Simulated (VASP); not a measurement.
EuGe2, 3 atoms in the cell. It takes space group P-3m1 (No. 164, trigonal). Conventional cell: a = 4.358 Å, b = 4.358 Å, c = 4.291 Å, α = 90.00°, β = 90.00°, γ = 120.00°. Eu (site symmetry -3m) is surrounded by 12 Ge at 3.26 to 3.35 Å. Ge (site symmetry 3m) is surrounded by 3 Ge at 2.52 Å. The cell comes from a database or a generator and needn't be the stable form of this composition.

| Quantity | Value |
| --- | --- |
| Program | VASP 6.6.1 |
| Task | single point |
| Functional | PBE |
| Potentials or basis | VASP PAW PBE potentials, release 64 (Eu, Ge_d) |
| Cutoff | 520 eV |
| k mesh | 7 × 7 × 6 |
| Occupations | fermi-dirac, width 0.05 eV |
| Spin | collinear spin, ferromagnetic start |
| Starting moments | [7.0, 0.0, 0.0] μB |
| Further INCAR settings | ALGO = Normal; EDIFF = 1e-07; NBANDS = 34 |

Potentials or basis: VASP PAW PBE potentials, release 64 (Eu, Ge_d).

Launch:

```bash
$ cat potpaw_PBE.64/Eu/POTCAR potpaw_PBE.64/Ge_d/POTCAR > POTCAR
$ mpirun -np 1 vasp_std > vasp.out
```

Hardware: 1 thread of Intel(R) Xeon(R) Platinum 8488C (Sapphire Rapids), on a shared host.

Question: Estimate the wall time of this run.

Answer: Run time: 3.9 min on 1 thread of Intel(R) Xeon(R) Platinum 8488C (Sapphire Rapids) (shared host), peak memory 0.32 GiB. Counts: scf iterations 20, k points 40.
